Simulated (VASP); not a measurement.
**A single sheet of CrSBr: relaxation and electronic structure**

How does a single sheet of CrSBr behave as a surface?

Program: VASP 6.6.1. Level of theory: LDA, spin-polarised from a ferromagnetic start; plane waves and PAW (Br, Cr, S). Results are calculated unless marked as measured.

### Step 1. The structure

The cell holds 6 atoms: 2 Br, 2 Cr and 2 S. Cell: a = 3.540 Å, b = 4.755 Å, c = 20.608 Å, α = 90.0°, β = 90.0°, γ = 90.0°. It derives from CrSBr. 1 sheet cut from a layered arrangement of the crystal. Vacuum lies along c.

Structure file:

```
Br Cr S
1.0
     3.54046    0.00000    0.00000
     0.00000    4.75547    0.00000
     0.00000    0.00000   20.60793
Br Cr S
2 2 2
Direct
  0.50000 0.50000 0.63606
  0.00000 0.00000 0.36394
  0.00000 0.50000 0.54939
  0.50000 0.00000 0.45061
  0.00000 0.00000 0.52872
  0.50000 0.50000 0.47128
```

### Step 2. Relaxing the slab

All atoms relax at the fixed cell.

Input file INCAR:

```
SYSTEM = CrSBr
PREC = Normal
ENCUT = 300
EDIFF = 1E-05
NELM = 120
ISMEAR = 0
SIGMA = 0.05
LREAL = .FALSE.
ALGO = Fast
GGA = CA
NBANDS = 28
ISPIN = 2
MAGMOM = 0 0 3 3 0 0
LMAXMIX = 4
LORBIT = 11
LWAVE = .FALSE.
LCHARG = .FALSE.
KPAR = 2
IBRION = 2
NSW = 40
ISIF = 2
EDIFFG = -0.03
POTIM = 0.4
MAXMIX = 40
IDIPOL = 3
LDIPOL = .TRUE.
DIPOL = 0.5 0.5 0.5
```

Input file POSCAR:

```
CrSBr
1.0
    3.5404561400      0.0000000000      0.0000000000
    0.0000000000      4.7554718500      0.0000000000
    0.0000000000      0.0000000000     20.6079277397
Br Cr S
2 2 2
Direct
    0.5000000000      0.5000000000      0.6360623880
    0.0000000000      0.0000000000      0.3639376120
    0.0000000000      0.5000000000      0.5493903630
    0.5000000000      0.0000000000      0.4506096370
    0.0000000000      0.0000000000      0.5287155500
    0.5000000000      0.5000000000      0.4712844500
```

Input file KPOINTS:

```
Automatic mesh
0
Gamma
7 5 1
0 0 0
```

PAW data sets: Br, Cr and S (LDA family, release 64).

Run with:

```bash
$ mpirun -np 2 vasp_std
```

Log:

```text
[banner, memory and clock lines left out]
running    2 mpi-ranks, on    1 nodes
 distrk:  each k-point on    1 cores,    2 groups
 distr:  one band on    1 cores,    1 groups

 POSCAR found type information on POSCAR BrCrS
 POSCAR found :  3 types and       6 ions
 LDA part: xc-table for (Slater(with rela. corr.)+CA(PZ))
 , standard interpolation
 POSCAR, INCAR and KPOINTS ok, starting setup
 FFT: planning ... GRIDC
 FFT: planning ... GRID_SOFT
 FFT: planning ... GRID
 WAVECAR not read
 entering main loop
       N       E                     dE             d eps       ncg     rms          rms(c)
DAV:   1     0.297022007921E+03    0.29702E+03   -0.96615E+03  1344   0.697E+02
DAV:   2     0.190787840289E+02   -0.27794E+03   -0.26471E+03  1500   0.229E+02
DAV:   3    -0.388761697205E+02   -0.57955E+02   -0.55903E+02  2112   0.106E+02
DAV:   4    -0.419680936563E+02   -0.30919E+01   -0.30247E+01  1940   0.301E+01
DAV:   5    -0.420440200125E+02   -0.75926E-01   -0.75624E-01  1972   0.477E+00    0.190E+01
RMM:   6    -0.402004853955E+02    0.18435E+01   -0.33340E+01  1350   0.555E+01    0.235E+01
RMM:   7    -0.380335360911E+02    0.21669E+01   -0.54051E+00  1348   0.235E+01    0.815E+00
RMM:   8    -0.381979343087E+02   -0.16440E+00   -0.19298E+00  1645   0.502E+00    0.349E+00
RMM:   9    -0.381844931772E+02    0.13441E-01   -0.16020E-01  1614   0.183E+00    0.101E+00
RMM:  10    -0.381887688728E+02   -0.42757E-02   -0.18158E-02  1663   0.812E-01    0.430E-01
RMM:  11    -0.381888056089E+02   -0.36736E-04   -0.39703E-03  1567   0.369E-01    0.220E-01
RMM:  12    -0.381891769223E+02   -0.37131E-03   -0.13997E-03  1569   0.176E-01    0.130E-01
RMM:  13    -0.381893953735E+02   -0.21845E-03   -0.29308E-04  1548   0.123E-01    0.470E-02
RMM:  14    -0.381895609730E+02   -0.16560E-03   -0.11152E-04  1267   0.490E-02    0.190E-02
RMM:  15    -0.381897009315E+02   -0.13996E-03   -0.41848E-05  1112   0.321E-02    0.117E-02
RMM:  16    -0.381897924133E+02   -0.91482E-04   -0.14125E-05   920   0.267E-02    0.921E-03
RMM:  17    -0.381899170785E+02   -0.12467E-03   -0.14711E-05   926   0.195E-02    0.622E-03
RMM:  18    -0.381900234676E+02   -0.10639E-03   -0.16823E-05   946   0.189E-02    0.381E-03
RMM:  19    -0.381900445321E+02   -0.21065E-04   -0.46104E-06   857   0.164E-02    0.216E-03
RMM:  20    -0.381900604212E+02   -0.15889E-04   -0.38414E-06   853   0.101E-02    0.104E-03
RMM:  21    -0.381900648728E+02   -0.44516E-05   -0.12547E-06   772   0.928E-03
   1 F= -.38190065E+02 E0= -.38190062E+02  d E =-.381901E+02  mag=     6.0000
 curvature:   0.00 expect dE= 0.000E+00 dE for cont linesearch  0.000E+00
 trial: gam= 0.00000 g(F)=  0.449E-01 g(S)=  0.000E+00 ort = 0.000E+00 (trialstep = 0.100E+01)
 search vector abs. value=  0.449E-01
 bond charge predicted
       N       E                     dE             d eps       ncg     rms          rms(c)
DAV:   1    -0.382133908581E+02   -0.23330E-01   -0.21750E+00  1480   0.626E+00    0.868E-01
RMM:   2    -0.382218164429E+02   -0.84256E-02   -0.13472E-01  1495   0.309E+00    0.322E-01
RMM:   3    -0.382275536707E+02   -0.57372E-02   -0.39201E-02  1519   0.107E+00    0.329E-01
RMM:   4    -0.382282058990E+02   -0.65223E-03   -0.55439E-03  1641   0.421E-01    0.280E-01
RMM:   5    -0.382280831071E+02    0.12279E-03   -0.54849E-04  1501   0.119E-01    0.211E-01
RMM:   6    -0.382280629667E+02    0.20140E-04   -0.10879E-03  1564   0.154E-01    0.571E-02
RMM:   7    -0.382278322361E+02    0.23073E-03   -0.52950E-04  1546   0.958E-02    0.423E-02
RMM:   8    -0.382279456100E+02   -0.11337E-03   -0.78355E-05  1261   0.618E-02    0.205E-02
RMM:   9    -0.382280868939E+02   -0.14128E-03   -0.15125E-04  1326   0.496E-02    0.112E-02
RMM:  10    -0.382280851951E+02    0.16988E-05   -0.11866E-05   878   0.322E-02
   2 F= -.38228085E+02 E0= -.38228082E+02  d E =-.380203E-01  mag=     6.0000
[...]
3 F= -.38260353E+02 E0= -.38260346E+02  d E =-.702877E-01  mag=     6.0000
[...]
4 F= -.38260551E+02 E0= -.38260545E+02  d E =-.704863E-01  mag=     6.0000
[...]
5 F= -.38264490E+02 E0= -.38264483E+02  d E =-.393892E-02  mag=     6.0000
[...]
6 F= -.38267892E+02 E0= -.38267885E+02  d E =-.734074E-02  mag=     6.0000
[...]
7 F= -.38270694E+02 E0= -.38270688E+02  d E =-.280192E-02  mag=     6.0001
[...]
8 F= -.38271562E+02 E0= -.38271557E+02  d E =-.366968E-02  mag=     6.0001
 curvature:  -2.56 expect dE=-0.221E-03 dE for cont linesearch -0.990E-04
 ZBRENT: interpolating
 opt :   2.2535  next Energy=   -38.271638 (dE=-0.375E-02)
 bond charge predicted
       N       E                     dE             d eps       ncg     rms          rms(c)
DAV:   1    -0.382713341354E+02    0.23047E-03   -0.36601E-02  1392   0.848E-01    0.190E-01
RMM:   2    -0.382715601528E+02   -0.22602E-03   -0.94632E-04  1525   0.233E-01    0.725E-02
RMM:   3    -0.382715913627E+02   -0.31210E-04   -0.17241E-04  1365   0.774E-02    0.879E-02
RMM:   4    -0.382715962415E+02   -0.48788E-05   -0.20159E-05   945   0.365E-02
   9 F= -.38271596E+02 E0= -.38271592E+02  d E =-.370433E-02  mag=     6.0001
 curvature:  -1.98 expect dE=-0.654E-04 dE for cont linesearch -0.997E-05
 trial: gam= 0.02012 g(F)=  0.330E-04 g(S)=  0.000E+00 ort = 0.175E-03 (trialstep = 0.140E+01)
 search vector abs. value=  0.425E-04
 reached required accuracy - stopping structural energy minimisation
```

It took 64 s on 2 MPI ranks of Intel Xeon 6975P-C (Granite Rapids), shared host; peak memory 0.45 GiB.

Lines that name or quote the potential files are left out of all logs, and their timing lines are given in words.

OUTCAR, selected parts (step 2):

```text
ion  position               nearest neighbor table
   1  0.500  0.500  0.636-   3 2.51   3 2.51
   2  0.000  0.000  0.364-   4 2.51   4 2.51
   3  0.000  0.500  0.549-   6 2.39   6 2.39   5 2.42   5 2.42   1 2.51   1 2.51
   4  0.500  0.000  0.451-   5 2.39   5 2.39   6 2.42   6 2.42   2 2.51   2 2.51
   5  0.000  0.000  0.529-   4 2.39   4 2.39   3 2.42   3 2.42
   6  0.500  0.500  0.471-   3 2.39   3 2.39   4 2.42   4 2.42

  LATTYP: Found a simple orthorhombic cell.
 ALAT       =     3.5404561400
 B/A-ratio  =     1.3431805570
 C/A-ratio  =     5.8206984990

 Subroutine GETGRP returns: Found  8 space group operations
 (whereof  4 operations were pure point group operations)

The static configuration has the point symmetry C_2v.
 The point group associated with its full space group is D_2h.

 Found     12 irreducible k-points:

   k-points           NKPTS =     12   k-points in BZ     NKDIM =     12   number of bands    NBANDS=     28

   dimension x,y,z NGX =    16 NGY =   20 NGZ =   90
   dimension x,y,z NGXF=    32 NGYF=   40 NGZF=  180

   ENCUT  =  300.0 eV  22.05 Ry    4.70 a.u.   5.00  6.72 29.10*2*pi/ulx,y,z

   NELECT =      38.0000    total number of electrons

 k-points in reciprocal lattice and weights: Automatic mesh
   0.00000000  0.00000000  0.00000000       0.029
   0.14285714  0.00000000  0.00000000       0.057
   0.28571429  0.00000000  0.00000000       0.057
   0.42857143  0.00000000  0.00000000       0.057
   0.00000000  0.20000000  0.00000000       0.057
   0.14285714  0.20000000  0.00000000       0.114
   0.28571429  0.20000000  0.00000000       0.114
   0.42857143  0.20000000  0.00000000       0.114
   0.00000000  0.40000000  0.00000000       0.057
   0.14285714  0.40000000  0.00000000       0.114
   0.28571429  0.40000000  0.00000000       0.114
   0.42857143  0.40000000  0.00000000       0.114

 dipolmoment           0.000000      0.000000     -0.000000 electrons x Angstroem

 average (electrostatic) potential at core
       1 -73.9874       2 -73.9874       3 -51.5208       4 -51.5208       5 -94.4755
       6 -94.4755

 E-fermi :  -2.3299

 spin component 1
 k-point     1 :       0.0000    0.0000    0.0000
  band No.  band energies     occupation
    ...
     18      -3.4956      1.00000
     19      -3.4315      1.00000
     20      -3.3974      1.00000
     21      -2.8327      1.00000
     22      -2.4364      0.99870
     23      -2.2097      0.00034
     24      -2.0479      0.00000
     25      -0.5705      0.00000
     26      -0.4950      0.00000
     27       2.0920      0.00000
    ...

 k-point     2 :       0.1429    0.0000    0.0000
  band No.  band energies     occupation
    ...
     18      -3.3797      1.00000
     19      -3.0909      1.00000
     20      -3.0749      1.00000
     21      -2.8093      1.00000
     22      -2.5359      1.00000
     23      -2.1461      0.00000
     24      -2.0902      0.00000
     25      -1.1410      0.00000
     26      -0.8833      0.00000
     27       2.5096      0.00000
    ...

 k-point     3 :       0.2857    0.0000    0.0000
  band No.  band energies     occupation
    ...
     18      -3.2822      1.00000
     19      -3.1014      1.00000
     20      -2.9496      1.00000
     21      -2.8074      1.00000
     22      -2.7386      1.00000
     23      -2.1993      0.00011
     24      -2.1207      0.00000
     25      -1.2166      0.00000
     26      -1.1007      0.00000
     27       2.8635      0.00000
    ...

 k-point     4 :       0.4286    0.0000    0.0000
  band No.  band energies     occupation
    ...
     18      -3.3555      1.00000
     19      -3.2904      1.00000
     20      -3.2206      1.00000
     21      -2.9320      1.00000
     22      -2.7808      1.00000
     23      -2.2107      0.00037
     24      -2.1609      0.00000
     25      -0.8219      0.00000
     26      -0.7839      0.00000
     27       2.7260      0.00000
    ...

 k-point     5 :       0.0000    0.2000    0.0000
  band No.  band energies     occupation
    ...
     18      -3.3284      1.00000
     19      -3.2336      1.00000
     20      -3.1878      1.00000
     21      -3.0304      1.00000
     22      -2.9818      1.00000
     23      -1.4783      0.00000
     24      -0.7849      0.00000
     25      -0.5121      0.00000
     26      -0.4172      0.00000
     27       2.4740      0.00000
    ...

 k-point     6 :       0.1429    0.2000    0.0000
  band No.  band energies     occupation
    ...
     18      -3.3719      1.00000
     19      -3.1306      1.00000
     20      -2.9941      1.00000
     21      -2.9870      1.00000
     22      -2.9097      1.00000
     23      -1.4650      0.00000
     24      -1.0517      0.00000
     25      -0.8084      0.00000
     26      -0.7678      0.00000
     27       2.7951      0.00000
    ...

  Total       -2.9588975     -4.1169644     -0.1064622      0.0000000      0.0000000      0.0000000
  in kB      -13.6632288    -19.0108063     -0.4916081      0.0000000      0.0000000      0.0000000
  external PRESSURE =     -11.0552144 kB  Pullay stress =       0.0000000 kB

  energy-cutoff  :      300.00
  volume of cell :      346.97
      direct lattice vectors                 reciprocal lattice vectors
     3.540456140  0.000000000  0.000000000     0.282449481  0.000000000  0.000000000
     0.000000000  4.755471850  0.000000000     0.000000000  0.210284075  0.000000000
     0.000000000  0.000000000 20.607927740     0.000000000  0.000000000  0.048525015

 POSITION                                       TOTAL-FORCE (eV/Angst)
 -----------------------------------------------------------------------------------
      1.77023      2.37774     13.00307         0.000000      0.000000     -0.003209
      0.00000      0.00000      7.60486         0.000000      0.000000      0.003209
      0.00000      2.37774     11.27697         0.000000      0.000000      0.002731
      1.77023      0.00000      9.33096         0.000000      0.000000     -0.002731
      0.00000      0.00000     10.86694         0.000000      0.000000      0.020247
      1.77023      2.37774      9.74099         0.000000      0.000000     -0.020247
 -----------------------------------------------------------------------------------
    total drift:                                0.000000      0.000000     -0.000000

  FREE ENERGIE OF THE ION-ELECTRON SYSTEM (eV)
  ---------------------------------------------------
  free  energy   TOTEN  =       -38.2715962415 eV

  energy  without entropy=      -38.2715870676  energy(sigma->0) =      -38.27159165

 reached required accuracy - stopping structural energy minimisation

 vacuum level on the upper side and lower side of the slab         3.356         3.356

 total charge
# of ion       s       p       d       tot
------------------------------------------
    1        1.614   3.228   0.024   4.866
    2        1.614   3.228   0.024   4.866
    3        0.387   0.547   4.288   5.222
    4        0.387   0.547   4.288   5.222
    5        1.332   2.396   0.000   3.727
    6        1.332   2.396   0.000   3.727
--------------------------------------------------
tot          6.665  12.342   8.623  27.631

 magnetization (x)
# of ion       s       p       d       tot
------------------------------------------
    1        0.001   0.019   0.007   0.027
    2        0.001   0.019   0.007   0.027
    3        0.039   0.041   2.798   2.879
    4        0.039   0.041   2.798   2.879
    5       -0.005  -0.082   0.000  -0.087
    6       -0.005  -0.082   0.000  -0.087
--------------------------------------------------
tot          0.070  -0.042   5.610   5.638

[... 6 further parts left out ...]
```

The magnetic state follows from one typed start and may not be the lowest. The gap is read on the k-mesh alone, so it is an upper bound where the band edges lie off the mesh. The data set Cr keeps the semicore shell frozen, which is cheaper and a little less accurate. The run keeps the 8 symmetry operations of its start, so it cannot find a distortion of lower symmetry.

Relaxation path:

```csv
step,energy less that of the first step (eV),largest force (eV/Å)
1,0.0000,0.5469
2,-0.0380,0.4188
3,-0.0703,0.1562
4,-0.0705,0.1588
5,-0.0744,0.1081
6,-0.0778,0.1937
7,-0.0806,0.0897
8,-0.0815,0.0327
9,-0.0815,0.0202
```

The atoms that moved most (Å):

```csv
atom,dx,dy,dz,length
Br1,0.000,0.000,-0.105,0.105
Br2,0.000,0.000,0.105,0.105
Cr4,0.000,0.000,0.045,0.045
Cr3,0.000,0.000,-0.045,0.045
S5,0.000,0.000,-0.029,0.029
S6,0.000,0.000,0.029,0.029
```

Final coordinates:

```
Br Cr S
1.0
     3.54046    0.00000    0.00000
     0.00000    4.75547    0.00000
     0.00000    0.00000   20.60793
Br Cr S
2 2 2
Direct
  0.50000 0.50000 0.63097
  0.00000 0.00000 0.36903
  0.00000 0.50000 0.54722
  0.50000 0.00000 0.45278
  0.00000 0.00000 0.52732
  0.50000 0.50000 0.47268
```

This step gave:

| Quantity | Value |
| --- | --- |
| electronic cycles | 80 |
| electrons | 38 |
| free energy (TOTEN) | -38.27 eV |
| Fermi energy | -2.330 eV |
| moment of the cell, from the last line of the log | 6.000 μB |
| labelled metallic, from the levels on this mesh | no |
| dipole moment | 0, 0, 0 e·Å |
| gap on the k-mesh | 0.2257 eV |
| least direct gap on the k-mesh | 0.2267 eV |

Spin moment in the PAW sphere by atom:

```csv
atom,spin moment in the PAW sphere (μB)
Br1,0.03
Br2,0.03
Cr3,2.88
Cr4,2.88
S5,-0.09
S6,-0.09
```

The run ended after 9 ionic steps, 0.082 eV below its first step, once the forces on the free atoms met EDIFFG = -0.03.

Only the dipole across the slab is computed (IDIPOL = 3); zeros along the plane are no results.

(Part 1 of 3 ends here.)

[Lines on the potential files, build, host, timing and source positions are cut from VASP's logs without a mark.]

[Logs are printed without paths, hosts, clocks, repeated set-up lines and the standing remarks that a program may print on its own settings, such as how far it seeks lower states.]

[Hosts, paths, dates, database ids (printed as entryN), source tags and the programs' standing remarks are cut or masked in the printed files.]

[In band tables of VASP the shares of atoms and orbitals are scaled to a sum of 1 inside the atoms' spheres.]

[Runs that stopped without an error message from VASP are left out.]
